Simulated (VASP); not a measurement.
# Mg: structure and properties in VASP

Wanted: the relaxed cell of Mg and its properties. The steps: full relaxation (vdW-DF-cx), second relaxation, single point with fields (vdW-DF-cx), bands along the symmetry lines (vdW-DF-cx), total and projected DOS (vdW-DF-cx), zone-centre phonons (vdW-DF-cx), volume scan with vdW-DF-cx and fit for vdW-DF-cx. The start is a computed cell from the Materials Project.

Method: vdW-DF-cx; plane waves and PAW (Mg), in VASP 6.6.1.

## 1. The structure

Before any relaxation, the start is as follows. The structure is hexagonal, space group P6_3/mmc (No. 194). The conventional cell has a = 3.177 Å, b = 3.177 Å, c = 10.319 Å, α = 90.00°, β = 90.00°, γ = 120.00°. Nearest to Mg lie 12 Mg at 3.17 to 3.18 Å. Nearest to Mg lie 12 Mg at 3.17 to 3.18 Å.

Coordinates:

```cif
data_structure
_symmetry_space_group_name_H-M 'P6_3/mmc'
_symmetry_Int_Tables_number 194
_cell_length_a 3.1768
_cell_length_b 3.1768
_cell_length_c 10.3189
_cell_angle_alpha 90.000
_cell_angle_beta 90.000
_cell_angle_gamma 120.000
_cell_volume 90.19
loop_
_atom_site_label
_atom_site_type_symbol
_atom_site_symmetry_multiplicity
_atom_site_Wyckoff_symbol
_atom_site_fract_x
_atom_site_fract_y
_atom_site_fract_z
_atom_site_occupancy
Mg1 Mg 2 c 0.66667 0.33333 0.75000 1
Mg2 Mg 2 a 0.00000 0.00000 0.50000 1
```

## 2. Full relaxation (vdW-DF-cx)

Properties are meant for the cell that this level of theory prefers, so cell and atoms are relaxed first (ISIF = 3) until forces and stress are small; EDIFFG sets the threshold. vdW-DF-cx takes its exchange from the same plasmon model as its correlation. LUSE_VDW switches on a nonlocal correlation term for dispersion.

Input file INCAR:

```
SYSTEM = Mg
PREC = Accurate
ENCUT = 400
EDIFF = 1E-06
NELM = 100
ISMEAR = -1
SIGMA = 0.05
LREAL = .FALSE.
ALGO = Normal
GGA = CX
AGGAC = 0
LUSE_VDW = .TRUE.
LASPH = .TRUE.
NBANDS = 10
LORBIT = 11
LWAVE = .FALSE.
LCHARG = .FALSE.
KPAR = 2
IBRION = 2
NSW = 60
ISIF = 3
EDIFFG = -0.01
```

Input file POSCAR:

```
Mg
1.0
    3.1768261656      0.0000000000      0.0000000000
   -1.5884130828      2.7512121628      0.0000000000
    0.0000000000      0.0000000000     10.3188620100
Mg
4
Direct
    0.6666666667      0.3333333333      0.7500000000
    0.0000000000      0.0000000000      0.5000000000
    0.3333333333      0.6666666667      0.2500000000
    0.0000000000      0.0000000000      0.0000000000
```

Input file KPOINTS:

```
Automatic mesh
0
Gamma
7 7 2
0 0 0
```

The projector-augmented-wave data sets are Mg (PBE family, release 64).

The run is started by

```sh
$ mpirun -np 2 vasp_std
```

Log:

```text
[banner, memory and clock lines left out]
running    2 mpi-ranks, on    1 nodes
 distrk:  each k-point on    1 cores,    2 groups
 distr:  one band on    1 cores,    1 groups

 POSCAR found type information on POSCAR Mg
 POSCAR found :  1 types and       4 ions
|                                                                             |
|               ----> ADVICE to this user running VASP <----                  |
|                                                                             |
|     You have switched on vdW-DFT.                                           |
|     This routine was written and supplied by Jiri Klimes. We recommend      |
|     that you carefully read and cite the following publications:            |
|       J. Klimes, D.R. Bowler, A. Michelides                                 |
|          J. Phys.: Cond Matt. 22 022201 (2010)                              |
|       J. Klimes, D.R. Bowler, A. Michelides                                 |
|          Phys. Rev. B. 83, 195131 (2011)                                    |
|     and references therein.                                                 |
|                                                                             |

|                                                                             |
|               ----> ADVICE to this user running VASP <----                  |
|                                                                             |
|     You enforced a specific xc type in the INCAR file but a different       |
|     [... a line on the potential file left out ...]
|     I HOPE YOU KNOW WHAT YOU ARE DOING!                                     |
|                                                                             |

 LDA part: xc-table for (Slater+PW92), standard interpolation
 POSCAR, INCAR and KPOINTS ok, starting setup
 FFT: planning ... GRIDC
 FFT: planning ... GRID_SOFT
 FFT: planning ... GRID
 WAVECAR not read
 entering main loop
       N       E                     dE             d eps       ncg     rms          rms(c)
DAV:   1     0.721695543393E+01    0.72170E+01   -0.22304E+03   320   0.459E+02
DAV:   2    -0.483889859526E+00   -0.77008E+01   -0.73362E+01   456   0.508E+01
DAV:   3    -0.664808389047E+00   -0.18092E+00   -0.17877E+00   416   0.636E+00
DAV:   4    -0.665884435672E+00   -0.10760E-02   -0.10759E-02   408   0.563E-01
DAV:   5    -0.665893554950E+00   -0.91193E-05   -0.91196E-05   416   0.546E-02    0.131E+00
DAV:   6    -0.683338025864E+00   -0.17444E-01   -0.40316E-03   374   0.499E-01    0.855E-01
DAV:   7    -0.695302719473E+00   -0.11965E-01   -0.14948E-02   346   0.101E+00    0.472E-02
DAV:   8    -0.695295082269E+00    0.76372E-05   -0.67911E-05   418   0.578E-02    0.737E-03
DAV:   9    -0.695297130717E+00   -0.20484E-05   -0.18398E-06   392   0.101E-02    0.171E-03
DAV:  10    -0.695297252322E+00   -0.12160E-06   -0.83854E-08   214   0.256E-03
   1 F= -.69529725E+00 E0= -.68808065E+00  d E =-.695297E+00
 curvature:   0.00 expect dE= 0.000E+00 dE for cont linesearch  0.000E+00
 trial: gam= 0.00000 g(F)=  0.375E-49 g(S)=  0.238E-01 ort = 0.000E+00 (trialstep = 0.100E+01)
 search vector abs. value=  0.238E-01
 bond charge predicted
       N       E                     dE             d eps       ncg     rms          rms(c)
DAV:   1    -0.712782513421E+00   -0.17485E-01   -0.45389E-02   388   0.108E+00    0.109E-01
DAV:   2    -0.712749080446E+00    0.33433E-04   -0.28464E-04   368   0.937E-02    0.701E-02
DAV:   3    -0.712707677470E+00    0.41403E-04   -0.57352E-05   370   0.467E-02    0.246E-03
DAV:   4    -0.712707825670E+00   -0.14820E-06   -0.56266E-07   324   0.506E-03
   2 F= -.71270783E+00 E0= -.70595206E+00  d E =-.174106E-01
[... from here on, the cycles between the ionic steps are left out ...]
   3 F= -.71660218E+00 E0= -.70879849E+00  d E =-.213049E-01
   4 F= -.71689496E+00 E0= -.70994930E+00  d E =-.215977E-01
   5 F= -.71770352E+00 E0= -.70959406E+00  d E =-.224063E-01
   6 F= -.71774182E+00 E0= -.70974386E+00  d E =-.224446E-01
   7 F= -.72044443E+00 E0= -.71332322E+00  d E =-.270262E-02
   8 F= -.72064988E+00 E0= -.71385971E+00  d E =-.290806E-02
   9 F= -.72064902E+00 E0= -.71388005E+00  d E =-.290720E-02
 curvature:  -0.81 expect dE=-0.215E-04 dE for cont linesearch -0.109E-05
 ZBRENT: bracketing found
 ZBRENT: accuracy reached
 trial: gam= 0.05715 g(F)=  0.138E-49 g(S)=  0.265E-04 ort =-0.697E-04 (trialstep = 0.135E+01)
 search vector abs. value=  0.303E-04
 bond charge predicted
       N       E                     dE             d eps       ncg     rms          rms(c)
DAV:   1    -0.720665531345E+00   -0.16512E-04   -0.13171E-04   372   0.541E-02    0.593E-03
DAV:   2    -0.720665146023E+00    0.38532E-06   -0.79836E-07   338   0.500E-03
  10 F= -.72066515E+00 E0= -.71400292E+00  d E =-.161289E-04
 trial-energy change:   -0.000016  1 .order   -0.000017   -0.000030   -0.000003
 step:   1.4821(harm=  1.4821)  dis= 0.00000  next Energy=    -0.720666 (dE=-0.167E-04)
 reached required accuracy - stopping structural energy minimisation
```

It took 6.2 min on 2 MPI ranks of Intel Xeon Platinum 8488C (Sapphire Rapids), shared host; peak memory 0.82 GiB; 12 min of CPU time.

The logs omit lines about the potential files and the build; timing stands in the text.

OUTCAR, selected parts (step 2):

```text
ion  position               nearest neighbor table
   1  0.667  0.333  0.750-   2 3.17   4 3.17   2 3.17   4 3.17   2 3.17   4 3.17
   2  0.000  0.000  0.500-   1 3.17   3 3.17   3 3.17   1 3.17   1 3.17   3 3.17
   3  0.333  0.667  0.250-   2 3.17   4 3.17   2 3.17   4 3.17   2 3.17   4 3.17
   4  0.000  0.000  0.000-   1 3.17   3 3.17   3 3.17   1 3.17   1 3.17   3 3.17

  LATTYP: Found a hexagonal cell.
 ALAT       =     3.1768261656
 C/A-ratio  =     3.2481670296

 Subroutine GETGRP returns: Found 24 space group operations
 (whereof 12 operations were pure point group operations)

The static configuration has the point symmetry D_3d.
 The point group associated with its full space group is D_6h.

 Found     16 irreducible k-points:

   k-points           NKPTS =     16   k-points in BZ     NKDIM =     16   number of bands    NBANDS=     10

   dimension x,y,z NGX =    24 NGY =   24 NGZ =   70
   dimension x,y,z NGXF=    48 NGYF=   48 NGZF=  140

   ENCUT  =  400.0 eV  29.40 Ry    5.42 a.u.   5.18  5.18 16.83*2*pi/ulx,y,z

   NELECT =       8.0000    total number of electrons

 k-points in reciprocal lattice and weights: Automatic mesh
   0.00000000  0.00000000  0.00000000       0.010
   0.14285714  0.00000000  0.00000000       0.061
   0.28571429 -0.00000000  0.00000000       0.061
   0.42857143  0.00000000  0.00000000       0.061
   0.14285714  0.14285714  0.00000000       0.061
   0.28571429  0.14285714  0.00000000       0.122
   0.42857143  0.14285714  0.00000000       0.061
   0.28571429  0.28571429  0.00000000       0.061
   0.00000000  0.00000000  0.50000000       0.010
[...]
0.42857143  0.14285714  0.50000000       0.061
   0.28571429  0.28571429  0.50000000       0.061

 average (electrostatic) potential at core
       1 -39.1413       2 -39.1545       3 -39.1413       4 -39.1545

 E-fermi :   2.6196

 k-point     1 :       0.0000    0.0000    0.0000
  band No.  band energies     occupation
      1      -4.2660      2.00000
      2      -2.9734      2.00000
      3      -2.9695      2.00000
      4       0.6990      2.00000
      5       0.9502      2.00000
      6       6.8959      0.00000
      7       6.8997      0.00000
      8      14.1555      0.00000
      9      14.1555      0.00000
     10      14.2847      0.00000

 k-point     2 :       0.1429    0.0000    0.0000
  band No.  band energies     occupation
      1      -3.8521      2.00000
      2      -2.5649      2.00000
      3      -2.5611      2.00000
      4       1.0805      2.00000
      5       1.3520      2.00000
      6       7.2197      0.00000
      7       7.2383      0.00000
      8      10.0172      0.00000
      9      11.0033      0.00000
     10      11.0884      0.00000

 k-point     3 :       0.2857   -0.0000    0.0000
  band No.  band energies     occupation
      1      -2.6213      2.00000
      2      -1.3508      2.00000
      3      -1.3473      2.00000
      4       2.2260      1.99924
      5       2.4980      1.83850
      6       5.7502      0.00000
      7       6.7638      0.00000
      8       6.9223      0.00000
      9       8.4747      0.00000
     10       8.5584      0.00000

Total vdW correction in eV:      3.5507640

  Total        0.0171108      0.0171108      0.0074732      0.0000000      0.0000000      0.0000000
  in kB        0.2976850      0.2976850      0.1300141      0.0000000      0.0000000      0.0000000
  external PRESSURE =       0.2417947 kB  Pullay stress =       0.0000000 kB

  energy-cutoff  :      400.00
  volume of cell :       92.09
      direct lattice vectors                 reciprocal lattice vectors
     3.144367881 -0.000000000  0.000000000     0.318028945  0.183614097  0.000000000
    -1.572183940  2.723102463  0.000000000     0.000000000  0.367228194  0.000000000
     0.000000000 -0.000000000 10.755423804    -0.000000000 -0.000000000  0.092976346

 POSITION                                       TOTAL-FORCE (eV/Angst)
 -----------------------------------------------------------------------------------
      1.57218      0.90770      8.06657        -0.000000      0.000000     -0.000000
      0.00000     -0.00000      5.37771         0.000000      0.000000     -0.000000
     -0.00000      1.81540      2.68886        -0.000000     -0.000000      0.000000
      0.00000     -0.00000      0.00000         0.000000     -0.000000     -0.000000
 -----------------------------------------------------------------------------------
    total drift:                                0.000000     -0.000000      0.000000

  FREE ENERGIE OF THE ION-ELECTRON SYSTEM (eV)
  ---------------------------------------------------
  free  energy   TOTEN  =        -0.7206651460 eV

  energy  without entropy=       -0.7073407000  energy(sigma->0) =       -0.71400292

Total vdW correction in eV:      3.5507544

 reached required accuracy - stopping structural energy minimisation

 total charge
# of ion       s       p       d       tot
------------------------------------------
    1        0.211   0.122   0.011   0.344
    2        0.208   0.123   0.011   0.343
    3        0.211   0.122   0.011   0.344
    4        0.208   0.123   0.011   0.343
--------------------------------------------------
tot          0.838   0.490   0.045   1.373

[... 3 further parts left out ...]
```

CONTCAR:

```
Mg
   1.00000000000000
     3.1443678806783590   -0.0000000000000000    0.0000000000000000
    -1.5721839403391795    2.7231024634950955    0.0000000000000000
     0.0000000000000000   -0.0000000000000000   10.7554238038294887
  Mg
     4
Direct
     0.6666666667000030    0.3333333332999970    0.7500000000000000
     0.0000000000000000    0.0000000000000000    0.5000000000000000
     0.3333333332999970    0.6666666667000030    0.2500000000000000
     0.0000000000000000    0.0000000000000000    0.0000000000000000
```

The k-mesh is coarse for a metal. The PAW data sets were made with PBE, which is usual practice but a small mismatch for other functionals. The run keeps the 24 symmetry operations of its start, so it cannot find a distortion of lower symmetry.

The steps of the relaxation:

```tsv
step	energy less that of the first step (eV)	largest force (eV/Å)	pressure (GPa)	volume (Å³)
1	0.0000	0.0000	0.72	90.19
2	-0.0174	0.0000	0.16	91.51
3	-0.0213	0.0000	-0.14	92.31
4	-0.0216	0.0000	-0.66	93.90
5	-0.0224	0.0000	-0.40	93.06
6	-0.0224	0.0000	-0.44	93.20
7	-0.0251	0.0000	-0.09	92.34
8	-0.0254	0.0000	0.03	92.06
9	-0.0254	0.0000	0.04	92.04
10	-0.0254	0.0000	0.02	92.09
```

```tsv
conventional cell, symmetrised	before	after	change
a (Å)	3.177	3.144	-1.0 %
b (Å)	3.177	3.144	-1.0 %
c (Å)	10.319	10.755	+4.2 %
volume (Å³/atom)	22.55	23.02	+2.1 %
```

The relaxed structure:

```cif
data_structure
_symmetry_space_group_name_H-M 'P 1'
_symmetry_Int_Tables_number 1
_cell_length_a 3.1444
_cell_length_b 3.1444
_cell_length_c 10.7554
_cell_angle_alpha 90.000
_cell_angle_beta 90.000
_cell_angle_gamma 120.000
_cell_volume 92.09
loop_
_atom_site_label
_atom_site_type_symbol
_atom_site_fract_x
_atom_site_fract_y
_atom_site_fract_z
_atom_site_occupancy
Mg1 Mg 0.66667 0.33333 0.75000 1
Mg2 Mg 0.00000 0.00000 0.50000 1
Mg3 Mg 0.33333 0.66667 0.25000 1
Mg4 Mg 0.00000 0.00000 0.00000 1
```

This step gave:

* electrons: 8
* bands: 10
* irreducible k-points: 16
* symmetry operations: 24
* free energy (TOTEN): -0.7207 eV
* energy at zero smearing: -0.7140 eV
* Fermi energy: 2.620 eV
* pressure: 0.02418 GPa
* metallic: yes
* SCF cycles over all ionic steps: 40

It ends with forces that vanish by symmetry and a pressure of 0.02 GPa.

## 3. Second relaxation

The basis stayed that of the start cell while the cell moved. A rerun from the cell reached resets it; the error of the finite cutoff stays.

INCAR is that of step 2.

Input file POSCAR:

```
Mg
1.0
    3.1443678807      0.0000000000      0.0000000000
   -1.5721839403      2.7231024635      0.0000000000
    0.0000000000      0.0000000000     10.7554238038
Mg
4
Direct
    0.6666666667      0.3333333333      0.7500000000
    0.0000000000      0.0000000000      0.5000000000
    0.3333333333      0.6666666667      0.2500000000
    0.0000000000      0.0000000000      0.0000000000
```

KPOINTS is that of step 2.

The run is started by

```sh
$ mpirun -np 2 vasp_std
```

Log:

```text
[banner, memory and clock lines left out]
running    2 mpi-ranks, on    1 nodes
 distrk:  each k-point on    1 cores,    2 groups
 distr:  one band on    1 cores,    1 groups

 POSCAR found type information on POSCAR Mg
 POSCAR found :  1 types and       4 ions
 [... a notice as in an earlier step ...]

 [... a notice as in an earlier step ...]

 LDA part: xc-table for (Slater+PW92), standard interpolation
 POSCAR, INCAR and KPOINTS ok, starting setup
 FFT: planning ... GRIDC
 FFT: planning ... GRID_SOFT
 FFT: planning ... GRID
 WAVECAR not read
 entering main loop
       N       E                     dE             d eps       ncg     rms          rms(c)
DAV:   1     0.690087043353E+01    0.69009E+01   -0.21667E+03   320   0.451E+02
DAV:   2    -0.471784014251E+00   -0.73727E+01   -0.71346E+01   438   0.484E+01
DAV:   3    -0.686202986777E+00   -0.21442E+00   -0.21215E+00   440   0.641E+00
DAV:   4    -0.687687052811E+00   -0.14841E-02   -0.14837E-02   398   0.540E-01
DAV:   5    -0.687698385420E+00   -0.11333E-04   -0.11332E-04   406   0.548E-02    0.132E+00
DAV:   6    -0.707139799723E+00   -0.19441E-01   -0.43697E-03   378   0.508E-01    0.861E-01
DAV:   7    -0.720685357899E+00   -0.13546E-01   -0.16127E-02   346   0.103E+00    0.484E-02
DAV:   8    -0.720683207273E+00    0.21506E-05   -0.86210E-05   396   0.601E-02    0.918E-03
DAV:   9    -0.720685825295E+00   -0.26180E-05   -0.35376E-06   378   0.138E-02    0.189E-03
DAV:  10    -0.720685989676E+00   -0.16438E-06   -0.47054E-07   224   0.326E-03
   1 F= -.72068599E+00 E0= -.71402197E+00  d E =-.720686E+00
 curvature:   0.00 expect dE= 0.000E+00 dE for cont linesearch  0.000E+00
 trial: gam= 0.00000 g(F)=  0.117E-49 g(S)=  0.755E-05 ort = 0.000E+00 (trialstep = 0.100E+01)
 search vector abs. value=  0.755E-05
 reached required accuracy - stopping structural energy minimisation
```

It took 61 s on 2 MPI ranks; peak memory 0.81 GiB.

From OUTCAR (step 3):

```text
  LATTYP: Found a hexagonal cell.
 ALAT       =     3.1443678807
 C/A-ratio  =     3.4205360861

 Found     16 irreducible k-points:

   ENCUT  =  400.0 eV  29.40 Ry    5.42 a.u.   5.13  5.13 17.54*2*pi/ulx,y,z

   NELECT =       8.0000    total number of electrons

 E-fermi :   2.6196

 k-point     1 :       0.0000    0.0000    0.0000
  band No.  band energies     occupation
      1      -4.2660      2.00000
      2      -2.9734      2.00000
      3      -2.9694      2.00000
      4       0.6989      2.00000
      5       0.9503      2.00000
      6       6.8959      0.00000
      7       6.8997      0.00000
      8      14.0363      0.00000
      9      14.1575      0.00000
     10      14.1737      0.00000

 k-point     2 :       0.1429   -0.0000    0.0000
  band No.  band energies     occupation
      1      -3.8521      2.00000
      2      -2.5650      2.00000
      3      -2.5610      2.00000
      4       1.0804      2.00000
      5       1.3521      2.00000
      6       7.2197      0.00000
      7       7.2383      0.00000
      8      10.0172      0.00000
      9      11.0034      0.00000
     10      11.0884      0.00000

Total vdW correction in eV:      3.5507587

  Total        0.0171620      0.0171620      0.0060822      0.0000000     -0.0000000      0.0000000
  in kB        0.2985755      0.2985755      0.1058144      0.0000000     -0.0000000      0.0000000
  external PRESSURE =       0.2343218 kB  Pullay stress =       0.0000000 kB

  energy-cutoff  :      400.00
  volume of cell :       92.09
      direct lattice vectors                 reciprocal lattice vectors
     3.144367881  0.000000000  0.000000000     0.318028945  0.183614097  0.000000000
    -1.572183940  2.723102464  0.000000000     0.000000000  0.367228194  0.000000000
     0.000000000  0.000000000 10.755423804     0.000000000  0.000000000  0.092976346

 POSITION                                       TOTAL-FORCE (eV/Angst)
 -----------------------------------------------------------------------------------
      1.57218      0.90770      8.06657        -0.000000     -0.000000      0.000000
      0.00000      0.00000      5.37771         0.000000      0.000000      0.000000
     -0.00000      1.81540      2.68886         0.000000      0.000000      0.000000
      0.00000      0.00000      0.00000         0.000000      0.000000      0.000000
 -----------------------------------------------------------------------------------
    total drift:                                0.000000     -0.000000      0.000000

  FREE ENERGIE OF THE ION-ELECTRON SYSTEM (eV)
  ---------------------------------------------------
  free  energy   TOTEN  =        -0.7206859897 eV

  energy  without entropy=       -0.7073579474  energy(sigma->0) =       -0.71402197

Total vdW correction in eV:      3.5507541

[... 6 parts as in an earlier step ...]

[... 7 further parts left out ...]
```

CONTCAR:

```
Mg
   1.00000000000000
     3.1443678807000000    0.0000000000000000    0.0000000000000000
    -1.5721839403000000    2.7231024635000001    0.0000000000000000
     0.0000000000000000    0.0000000000000000   10.7554238037999994
  Mg
     4
Direct
     0.6666666667000030    0.3333333332999970    0.7500000000000000
     0.0000000000000000    0.0000000000000000    0.5000000000000000
     0.3333333332999970    0.6666666667000030    0.2500000000000000
     0.0000000000000000    0.0000000000000000    0.0000000000000000
```

Little changed from the start: no atom moved by 0.005 Å and no cell edge by 0.1 %.

Numbers from this step:

* pressure: 0.02343 GPa
* SCF cycles over all ionic steps: 10

It ends with forces that vanish by symmetry and a pressure of 0.02 GPa. The volume moved by under 0.01 %: the run met its threshold at the first step.

[end of part 1 of 4]

[Lines on the potential files, build, host, timing and source positions are cut from VASP's logs without a mark.]

[Logs are printed without paths, hosts, clocks, repeated set-up lines and the standing remarks that a program may print on its own settings, such as how far it seeks lower states.]

[Hosts, paths, dates, database ids (printed as entryN), source tags and the programs' standing remarks are cut or masked in the printed files.]

[A measured line is paired with the nearest computed mode of its activity, which favours agreement.]

[In band tables of VASP the shares of atoms and orbitals are scaled to a sum of 1 inside the atoms' spheres.]
